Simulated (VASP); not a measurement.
# PtSe2 (Sudovikovite): Sb into a neighbouring Pt vacancy, part 2 of 2

How hard is this move in PtSe2 (Sudovikovite): Sb into a neighbouring Pt vacancy? Both ends are relaxed first, then a band of images between them. The start is a cell from a database of measured crystal structures.

VASP 6.6.1, plane waves and PAW; the level of theory is named at each step.

So far. Step 4 (Relax the start): The run ended after 14 ionic steps, 1.004 eV below its first step, once the forces on the free atoms met EDIFFG = -0.05. Step 5 (Relax the end): The run ended after 13 ionic steps, 1.020 eV below its first step, once the forces on the free atoms met EDIFFG = -0.05.

The database entry behind the starting cell has ideal inner coordinates that were not refined, so it need not match the best structure at ambient conditions.

## Step 6: Nudged elastic band

Images on a straight line between the ends relax across the path, while springs keep them spaced along it.

File INCAR:

```
SYSTEM = SbPt6Se16
PREC = Normal
ENCUT = 280
EDIFF = 1E-05
NELM = 120
ISMEAR = 0
SIGMA = 0.05
LREAL = Auto
ALGO = Fast
GGA = PE
NBANDS = 117
ISPIN = 2
MAGMOM = 0 0 0 0 0 0 0.6 0 0 0 0 0 0.6 0 0 0.6 0 0 0 0 0 0 0
LASPH = .TRUE.
LMAXMIX = 4
LWAVE = .FALSE.
LCHARG = .FALSE.
IMAGES = 3
SPRING = -5
IBRION = 3
POTIM = 0.15
NSW = 60
EDIFFG = -0.05
ISYM = 0
ISIF = 0
SMASS = 1
```

File POSCAR:

```
SbPt6Se16
1.0
    7.5262932490      0.0000000000      0.0000000000
   -3.7631466244      6.5179611500      0.0000000000
    0.0000000000      0.0000000000     11.5963344222
Pt Sb Se
6 1 16
Direct
    0.0011245780      0.0009044247      0.5001741529
    0.0012613746      0.5010082186      0.5001311479
    0.4979901991      0.9983724078      0.9996037837
    0.5010317496      0.0007649194      0.5002438113
    0.4983976978      0.4988520534      0.9996528194
    0.5012014027      0.5008116576      0.5003364725
    0.9974813000      0.4973445528      0.9993133773
    0.3347081696      0.1676801662      0.3874377202
    0.3552789865      0.1770714275      0.8785420452
    0.3354966952      0.6681737829      0.3851705169
    0.3537632906      0.6764107606      0.8790598848
    0.8342244707      0.1680845019      0.3879379192
    0.8121967013      0.1529363889      0.8705129534
    0.8340705693      0.6668110965      0.3877112292
    0.8110210393      0.6552926225      0.8695551772
    0.1854749573      0.3421388039      0.1296549326
    0.1680805402      0.3348842984      0.6124164412
    0.1829961878      0.8429943488      0.1281825538
    0.1678985602      0.8339809918      0.6124286807
    0.6433948911      0.3212603021      0.1198958092
    0.6672885218      0.3339246326      0.6152331186
    0.6395532044      0.8195137296      0.1212174287
    0.6676437419      0.8342146674      0.6129291204
```

File KPOINTS:

```
Automatic mesh
0
Gamma
2 2 1
0 0 0
```

File 00/POSCAR:

```
SbPt6Se16
1.0
    7.5262932490      0.0000000000      0.0000000000
   -3.7631466244      6.5179611500      0.0000000000
    0.0000000000      0.0000000000     11.5963344222
Pt Sb Se
6 1 16
Direct
    0.0011245780      0.0009044247      0.5001741529
    0.0012613746      0.5010082186      0.5001311479
    0.4979901991      0.9983724078      0.9996037837
    0.5010317496      0.0007649194      0.5002438113
    0.4983976978      0.4988520534      0.9996528194
    0.5012014027      0.5008116576      0.5003364725
    0.9974813000      0.4973445528      0.9993133773
    0.3347081696      0.1676801662      0.3874377202
    0.3552789865      0.1770714275      0.8785420452
    0.3354966952      0.6681737829      0.3851705169
    0.3537632906      0.6764107606      0.8790598848
    0.8342244707      0.1680845019      0.3879379192
    0.8121967013      0.1529363889      0.8705129534
    0.8340705693      0.6668110965      0.3877112292
    0.8110210393      0.6552926225      0.8695551772
    0.1854749573      0.3421388039      0.1296549326
    0.1680805402      0.3348842984      0.6124164412
    0.1829961878      0.8429943488      0.1281825538
    0.1678985602      0.8339809918      0.6124286807
    0.6433948911      0.3212603021      0.1198958092
    0.6672885218      0.3339246326      0.6152331186
    0.6395532044      0.8195137296      0.1212174287
    0.6676437419      0.8342146674      0.6129291204
```

File 01/POSCAR:

```
SbPt6Se16
1.0
    7.5262932490      0.0000000000      0.0000000000
   -3.7631466244      6.5179611500      0.0000000000
    0.0000000000      0.0000000000     11.5963344222
Pt Sb Se
6 1 16
Direct
    0.0010998967      0.0008840429      0.5000909139
    0.0011910277      0.5009811040      0.5000537278
    0.4984183347      0.9985670443      0.9992188366
    0.5010007176      0.0007291926      0.5001799304
    0.4990519242      0.4991173308      0.9995515395
    0.5011026674      0.5007802777      0.5001992547
    0.9982017329      0.3732697416      0.9990496751
    0.3348210484      0.1677117998      0.3868310011
    0.3553904356      0.1773075265      0.8783781605
    0.3352776078      0.6680357552      0.3855407903
    0.3551493298      0.6769005204      0.8786036078
    0.8341324728      0.1677493303      0.3878864308
    0.8124120450      0.1541319522      0.8700283923
    0.8340763670      0.6670871424      0.3876315096
    0.8121620662      0.6551700036      0.8697723152
    0.1859218175      0.3427424630      0.1294265476
    0.1679463570      0.3346277588      0.6123212404
    0.1833429892      0.8419189985      0.1277260956
    0.1678713521      0.8341735984      0.6123085778
    0.6423812769      0.3206166993      0.1201563836
    0.6673278156      0.3340307319      0.6145982763
    0.6410488783      0.8203801532      0.1206868391
    0.6673627597      0.8339784187      0.6134068307
```

File 02/POSCAR:

```
SbPt6Se16
1.0
    7.5262932490      0.0000000000      0.0000000000
   -3.7631466244      6.5179611500      0.0000000000
    0.0000000000      0.0000000000     11.5963344222
Pt Sb Se
6 1 16
Direct
    0.0010752154      0.0008636612      0.5000076748
    0.0011206808      0.5009539895      0.4999763077
    0.4988464702      0.9987616808      0.9988338894
    0.5009696857      0.0006934658      0.5001160494
    0.4997061506      0.4993826083      0.9994502596
    0.5010039322      0.5007488978      0.5000620370
    0.9989221658      0.2491949304      0.9987859729
    0.3349339273      0.1677434334      0.3862242820
    0.3555018846      0.1775436256      0.8782142758
    0.3350585203      0.6678977274      0.3859110637
    0.3565353690      0.6773902803      0.8781473308
    0.8340404749      0.1674141587      0.3878349425
    0.8126273886      0.1553275155      0.8695438312
    0.8340821648      0.6673631882      0.3875517899
    0.8133030930      0.6550473846      0.8699894532
    0.1863686777      0.3433461221      0.1291981626
    0.1678121739      0.3343712192      0.6122260396
    0.1836897907      0.8408436482      0.1272696375
    0.1678441441      0.8343662050      0.6121884748
    0.6413676628      0.3199730964      0.1204169580
    0.6673671094      0.3341368312      0.6139634340
    0.6425445522      0.8212465768      0.1201562494
    0.6670817775      0.8337421700      0.6138845410
```

File 03/POSCAR:

```
SbPt6Se16
1.0
    7.5262932490      0.0000000000      0.0000000000
   -3.7631466244      6.5179611500      0.0000000000
    0.0000000000      0.0000000000     11.5963344222
Pt Sb Se
6 1 16
Direct
    0.0010505342      0.0008432794      0.4999244358
    0.0010503340      0.5009268750      0.4998988876
    0.4992746058      0.9989563172      0.9984489423
    0.5009386538      0.0006577391      0.5000521684
    0.5003603771      0.4996478858      0.9993489798
    0.5009051970      0.5007175179      0.4999248192
    0.9996425987      0.1251201191      0.9985222707
    0.3350468062      0.1677750670      0.3856175628
    0.3556133337      0.1777797246      0.8780503910
    0.3348394328      0.6677596997      0.3862813372
    0.3579214082      0.6778800402      0.8776910538
    0.8339484769      0.1670789872      0.3877834542
    0.8128427322      0.1565230788      0.8690592700
    0.8340879625      0.6676392340      0.3874720702
    0.8144441199      0.6549247657      0.8702065912
    0.1868155379      0.3439497812      0.1289697777
    0.1676779908      0.3341146795      0.6121308387
    0.1840365922      0.8397682978      0.1268131794
    0.1678169360      0.8345588116      0.6120683719
    0.6403540486      0.3193294936      0.1206775324
    0.6674064032      0.3342429306      0.6133285918
    0.6440402261      0.8221130005      0.1196256598
    0.6668007953      0.8335059212      0.6143622513
```

File 04/POSCAR:

```
SbPt6Se16
1.0
    7.5262932490      0.0000000000      0.0000000000
   -3.7631466244      6.5179611500      0.0000000000
    0.0000000000      0.0000000000     11.5963344222
Pt Sb Se
6 1 16
Direct
    0.0010258529      0.0008228976      0.4998411968
    0.0009799871      0.5008997604      0.4998214675
    0.4997027414      0.9991509537      0.9980639952
    0.5009076218      0.0006220123      0.4999882875
    0.5010146035      0.4999131632      0.9992476999
    0.5008064617      0.5006861380      0.4997876014
    1.0003630316      0.0010453079      0.9982585685
    0.3351596850      0.1678067006      0.3850108437
    0.3557247828      0.1780158237      0.8778865063
    0.3346203454      0.6676216720      0.3866516106
    0.3593074474      0.6783698000      0.8772347768
    0.8338564790      0.1667438156      0.3877319658
    0.8130580759      0.1577186421      0.8685747089
    0.8340937602      0.6679152799      0.3873923506
    0.8155851468      0.6548021468      0.8704237292
    0.1872623981      0.3445534403      0.1287413927
    0.1675438076      0.3338581399      0.6120356379
    0.1843833936      0.8386929475      0.1263567212
    0.1677897280      0.8347514182      0.6119482690
    0.6393404344      0.3186858908      0.1209381068
    0.6674456970      0.3343490299      0.6126937495
    0.6455359000      0.8229794241      0.1190950702
    0.6665198131      0.8332696725      0.6148399616
```

The projector-augmented-wave data sets are Pt, Sb and Se (PBE family, release 64).

Started as:

```console
mpirun -np 3 vasp_std
```

It took 63 min on 3 MPI ranks of Intel Xeon 6975P-C (Granite Rapids), shared host; peak memory 1.1 GiB.

The band used up its steps before its forces met the threshold, so no barrier is taken from it.

## Step 7: Results

```
result : none
```

In words: The session ends without its result: «nudged elastic band» used up its steps.

[Lines on the potential files, build, host, timing and source positions are cut from VASP's logs without a mark.]

[Logs are printed without paths, hosts, clocks, repeated set-up lines and the standing remarks that a program may print on its own settings, such as how far it seeks lower states.]

[Hosts, paths, dates, database ids (printed as entryN), source tags and the programs' standing remarks are cut or masked in the printed files.]

[Runs that stopped without an error message from VASP are left out.]
